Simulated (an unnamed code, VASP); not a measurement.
# P: VASP beside the unnamed code

One calculation is typed for both programs; each brings its own data sets. How far apart do they land? The cell is taken from a series of runs on this material, whose earlier steps may have relaxed, scaled, displaced or heated it; both programs get it as it stands.

Method: plane waves, with VASP 6.6.1 beside it; PBEsol with D3(BJ), in the unnamed code.

## (1) The structure

The structure is orthorhombic, space group Cmce (No. 64). Conventional cell: a = 3.355 Å, b = 9.760 Å, c = 3.717 Å, α = 90.00°, β = 90.00°, γ = 90.00°. Nearest to P lie 3 P at 2.23 to 2.24 Å.

## (2) the unnamed code: zone-centre phonons, PBEsol with D3(BJ)

The unnamed code runs on its PAW soft_1 files.

Second derivatives magnify differences that forces hide, and they need a tight electronic threshold.

input.yaml

```yaml
crystal:
  lattice:
    - [1.6772808806, -4.8802082799, 0.0]
    - [1.6772808806, 4.8802082799, 0.0]
    - [0.0, 0.0, 3.7167974246]
  atoms:
    - { symbol: P, position: [0.8870782046, 0.1129217954, 0.0516459393] }
    - { symbol: P, position: [0.6129217954, 0.3870782046, 0.5516459393] }
    - { symbol: P, position: [0.1129217954, 0.8870782046, 0.9483540607] }
    - { symbol: P, position: [0.3870782046, 0.6129217954, 0.4483540607] }
kpoints:
  mp_grid: { grid: [12, 12, 12] }
hamiltonian:
  xc: pbesol
  dispersion: d3bj
  pseudopotentials: { kind: paw, paw: { folder: soft_1 }, xc_functional: pbe }
scf:
  occupations: { method: methfessel_paxton, width: 0.2 }
output:
  eigenvalues: true
phonons:
  method: dfpt
```

The run is started by

```
dft run input.yaml --threads 4 --pin off --max-ram 16384MiB --backend cpu --events-out ev --progress --plain --runs-dir out
```

Numbers of over 12 decimals in the logs are rounded to 6 here.

The program printed:

```text
zone centre: on kpoints.mp_grid the ground state, and the responses unless they are solved on pairs of k-points, stand on 476 of the mesh's 1728 k-points, reduced under 2 symmetry operations, with k and −k counted as one. Each operation leaves every solved displacement unchanged or reverses it
Engine: dft, x86_64-unknown-linux-gnu
Pseudopotentials: kind: paw
Pseudopotential: P, paw, valence charge 5, recommended cutoff 420 eV (normal), soft_1/P.paw
Functional definition: PBEsol
  exchange = pbesol_x
  correlation = pbesol_c
Crystal: 4 atoms, lattice volume = 60.848 Å³
Basis set: ecut = 420 eV, 1217 PW (Γ), exchange–correlation on 72×72×60 points (8 copies of the dense FFT grid, shifted against one another)
Bands: 14, of which v1, the nominal top of the filled ones, is band 10 counted from 1 (9 counted from 0)
Symmetry: 8 space group operations
k-points: 476 of 1728 (irreducible under 2 space group operations, time reversal used)
Non-local potential: P, projectors of the file, l = 0: 2, l = 1: 2, l = 2: 1
PAW form: soft (Blöchl's): semilocal exchange-correlation on the pseudo side does not see the compensation charge
PAW frozen core: P, regenerated for the run's functional, and the local potential with it (the file was generated under x = pbe(κ = 0.804, μ = 0.219515), c = pbe(β = 0.066725))
PAW one-centre angular grid: P, 110 points (default); XC on 64 Gauss nodes
Initial density: superposition of atomic densities (chi_scale 0.1, normalization cell)
Initial wavefunctions: pseudopotential atomic-orbital guess
Functional: x = pbesol(κ = 0.804, μ = 0.123457), c = pbesol(β = 0.046)
SCF iter   1: F=—  HF=-2961.628800 eV  |F-HF|=—  |Δ(HF+E_count)|=         —  Δρ=3.89e-2  dr2=5.41e-1  ethr=3.10e-3  ⟨swp⟩=6.8  Hψ=48430  notcnv=0
preconditioner: auto → Kerker (q_TF=auto, 2.267 Å⁻¹)  [metal: Δε(μ)=0.027 eV  Ē_g=9.385 eV  σ=0.200 eV  W_gap=0.11  n_scr=12 (ndim 8)  ℏωp=21.3 eV  f_vac=0.000  D(μ)=0.59/eV (n_scr^D=2)]
SCF iter   2: F=—  HF=-2961.528399 eV  |F-HF|=—  |Δ(HF+E_count)|=   1.00e-1  S|Δr|=    0.00e0  Δρ=2.31e-2  dr2=1.99e-1  ethr=2.70e-3  ⟨swp⟩=1.2  Hψ=10659  notcnv=0
SCF iter   3: F=—  HF=-2961.472825 eV  |F-HF|=—  |Δ(HF+E_count)|=   5.56e-2  S|Δr|=    0.00e0  Δρ=1.58e-3  dr2=1.11e-3  ethr=9.94e-4  ⟨swp⟩=2.0  Hψ=9782  notcnv=0
SCF iter   4: F=—  HF=-2961.472881 eV  |F-HF|=—  |Δ(HF+E_count)|=   5.60e-5  S|Δr|=    0.00e0  Δρ=3.95e-4  dr2=9.97e-5  ethr=5.57e-6  ⟨swp⟩=2.1  Hψ=11273  notcnv=0
SCF iter   5: F=—  HF=-2961.472890 eV  |F-HF|=—  |Δ(HF+E_count)|=   9.78e-6  S|Δr|=    0.00e0  Δρ=7.05e-5  dr2=2.73e-6  ethr=4.98e-7  ⟨swp⟩=2.2  Hψ=11503  notcnv=0
SCF iter   6: F=—  HF=-2961.472890 eV  |F-HF|=—  |Δ(HF+E_count)|=   7.91e-7  S|Δr|=    0.00e0  Δρ=9.35e-6  dr2=7.32e-8  ethr=1.37e-8  ⟨swp⟩=2.2  Hψ=11513  notcnv=0
SCF iter   7: F=—  HF=-2961.472890 eV  |F-HF|=—  |Δ(HF+E_count)|=   8.18e-7  S|Δr|=    0.00e0  Δρ=2.03e-6  dr2=5.64e-9  ethr=3.66e-10  ⟨swp⟩=2.3  Hψ=11470  notcnv=0
SCF iter   8: F=—  HF=-2961.472890 eV  |F-HF|=—  |Δ(HF+E_count)|=  9.07e-10  S|Δr|=    0.00e0  Δρ=3.01e-7  dr2=1.10e-10  ethr=2.82e-11  ⟨swp⟩=2.4  Hψ=10076  notcnv=0
SCF iter   9: F=-2961.472890 eV  HF=-2961.472890 eV  |F-HF|=1.36e-12  |Δ(HF+E_count)|=  2.41e-11  S|Δr|=    0.00e0  Δρ=5.74e-8  dr2=1.84e-12  ethr=1.00e-12  ⟨swp⟩=9.4  Hψ=46298  notcnv=0
SCF 1 converged in 9 iterations: F = -2961.472890 eV  dr2 = 1.84e-12
  greatest PAW one-centre occupation: 0.806 electrons in one spin orbital (limit 2), on the P atom at site 3 (counted from 0), in its partial waves of l = 0
DFPT response loops at Γ: preconditioner auto → Kerker (q_TF=auto, 2.267 Å⁻¹) (partly filled bands, converged f_vac=0.000); β = 1.00, the filter's whole step (`scf.mixing.beta` (0.50) is not read by the response loops under this deck's `scf.mixing.preconditioner`; to damp them name `kerker` or `kerker_dos`, under which they read `scf.mixing.beta`, and type it under 1.00, their step now; both keys bind the ground state too); Broyden in place of MSR1
SCF converged after 9 iterations
Stability not checked: this state was not tested for a lower state beside it, because cold or Methfessel-Paxton smearing, or corrected tetrahedra, fill the levels in a way that the test cannot read (fill_not_monotonic; see scf.lower_state_search)
Free energy (F): -2961.472890 eV
Harris-Foulkes:  -2961.472890 eV  (|F-HF|=1.36e-12)
Internal energy: -2961.473685 eV  (E = F + TS)
E sigma→0 (E₀):  -2961.473089 eV
Entropy (-TS):   0.000794 eV (0.199 meV/atom)
Fermi energy:    10.356813 eV
--- Per-component energies (eV) ---
  E_band       = 69.969467
  E_kinetic    = 279.879824
  E_local      = -130.625643  (includes V_loc(G=0)·N_el)
  E_nonlocal   = 130.611058
  E_hartree    = 34.443027
  E_xc         = -291.499999
  E_vxc        = -248.084982  (∫ρ·V_xc dr)
  E_paw        = -2172.681432  (= ΣΔE_a)
  E_vpaw       = -30.696851  (= ΣTr[D̂ρ^β])
  E_aug_tail   = -0.000001  (compensation charges beyond the density's cutoff)
  E_ewald      = -810.297386
  E_disp       = -1.487517  (pairwise vdW)
  E_core_change = 0.184385  (= ΣΔE_core)
  E_smearing   = 0.000794  (= −TS)
  E_closure    = 0.000000  (closes the sum)
  Σ components = -2961.472890   (vs F -2961.472890, Δ=0.00e0)
--- Band table (eV; the first three rows and the last of 476) ---
  k-point 0: bands = [... 6 lower, 7.1153, 7.1243, 7.7446, 9.2743, 11.7732, 12.2412, 12.4836, 14.9456]
  k-point 1: bands = [... 6 lower, 6.2996, 7.1552, 8.4534, 9.0795, 11.5671, 12.3565, 13.0144, 14.3693]
  k-point 2: bands = [... 6 lower, 6.0549, 7.2669, 8.5709, 9.2318, 11.7266, 12.4998, 13.3603, 13.7411]
  k-point 475: bands = [... 6 lower, 8.1784, 8.1784, 9.5723, 9.5723, 11.3308, 11.3308, 12.3215, 12.3215]
--- Phonons (Γ-DFPT): 3 representative perturbations + reference, on 476 of 1728 k-points (Σ response iterations 9) ---
  k mesh reduced under 2 symmetry operations, with k and −k counted as one. Each operation leaves every solved displacement unchanged or reverses it
  ASR residual: 2.003e-5 → 0.000e0 eV/Å²; symmetrization residual: 6.567e-7 eV/Å²
  pairwise dispersion correction: d3bj (s6 = 1.0, s8 = 2.9491, a1 = 0.4466, a2_bohr = 6.1742), with the weights of each atom's references fixed at the reference crystal's, and the forces and stress that the weights' published response gives there kept as a pressure on the atom's counted neighbours (hamiltonian.dispersion)
  ASR residual per site (eV/Å²): 2.00e-5 2.00e-5 2.00e-5 2.00e-5
  Γ frequencies (cm⁻¹): 0.00 0.00 0.00 53.80 163.88 193.27 352.35 376.63 378.97 384.75 414.41 434.02
  non-analytic LO–TO correction: not included (Born effective charges unavailable; polar crystals: no LO–TO splitting at Γ)
```

Elapsed: 25 s, on 4 threads of Intel Xeon Platinum 8488C (Sapphire Rapids), shared host; peak memory 1.5 GiB.

(Continued in part 2 of 2.)

[Lines on the potential files, build, host, timing and source positions are cut from VASP's logs without a mark.]

[Logs are printed without paths, hosts, clocks, repeated set-up lines and the standing remarks that a program may print on its own settings, such as how far it seeks lower states.]

[Hosts, paths, dates, database ids (printed as entryN), source tags and the programs' standing remarks are cut or masked in the printed files.]

[VASP runs that did not converge can be left out without a line of their own.]
